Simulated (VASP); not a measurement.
A calculation with VASP 6.6.1 of CaPb (ASE script, structure typed inline):

Contents of run.py:

```python
from ase import Atoms
from ase.calculators.vasp import Vasp
from ase.dft.bandgap import bandgap

atoms = Atoms(
    ['Pb', 'Ca'],
    cell=[[3.5666355947, 0.0, 0.0], [0.0, 3.5666355947, 0.0], [0.0, 0.0, 4.62751189]],
    scaled_positions=[[0.5, 0.5, 0.5], [0.0, 0.0, 0.0]],
    pbc=True,
)
calc = Vasp(
    directory='calc',
    xc='pbe',
    pp='PBE',
    setups='recommended',
    pp_version='54',
    prec='Accurate',
    encut=520,
    ediff=1e-06,
    ismear=0,
    sigma=0.05,
    lreal=False,
    lasph=True,
    nelm=80,
    algo='Fast',
    isif=2,
    lwave=False,
    lcharg=False,
    kpts=[8, 8, 6],
    gamma=True,
    nbands=19,
)
atoms.calc = calc

print('energy (eV):', atoms.get_potential_energy())
print('free energy (eV):', atoms.get_potential_energy(force_consistent=True))
print('forces (eV/A):')
print(atoms.get_forces())
print('stress (eV/A^3, Voigt):', atoms.get_stress())
print('Fermi level (eV):', calc.get_fermi_level())
gap, top, bottom = bandgap(calc)
print('band gap (eV):', gap, 'from (spin, k, band)', top, 'to', bottom)
```

Potentials or basis: VASP PAW PBE potentials, release 54 (Pb_d, Ca_sv).

Run with:

```console
$ python run.py
```

The cell comes from a database or a generator and needn't be the stable form of this composition.

Task: Write the same calculation in another form: native input, structure from a POSCAR.

Result: As run:

The input INCAR:

```
PREC = Accurate ; ENCUT = 520
EDIFF = 1E-7 ; ISMEAR = 0
SIGMA = 0.05 ; LREAL = False
LASPH = True ; NELM = 100
ALGO = Normal ; ISIF = 2
LWAVE = False ; LCHARG = False
GGA = PE
```

File KPOINTS:

```
regular mesh
0
Gamma
  8 8 6
```

POSCAR

```
CaPb
3.5666
    1.000009980009      0.000000000000      0.000000000000
    0.000000000000      1.000009980009      0.000000000000
    0.000000000000      0.000000000000      1.297457491729
Pb Ca
1 1
Direct
    0.5000000000      0.5000000000      0.5000000000
    0.0000000000      0.0000000000      0.0000000000
```

Potentials or basis: VASP PAW PBE potentials, release 54 (Pb_d, Ca_sv).

Run with:

```bash
$ cat potpaw_PBE.54/Pb_d/POTCAR potpaw_PBE.54/Ca_sv/POTCAR > POTCAR
$ mpirun -np 1 vasp_std > vasp.out
```

Both were run:

|  | ASE script, structure typed inline | native input, structure from a POSCAR |
| --- | --- | --- |
| Pressure | 0.9 GPa | 0.9 GPa |
| Band gap on the k mesh | none (metal or under the smearing width) | none (metal or under the smearing width) |

Keys that steer only the numerical path or the files written may differ.

Of two timed runs behind this (PBE single point; inputs of 2 atoms), the shorter needed 29 s of wall time and the longer 50 s, on one MPI rank of Intel Xeon 6975P-C (Granite Rapids). The hosts were shared with other jobs.
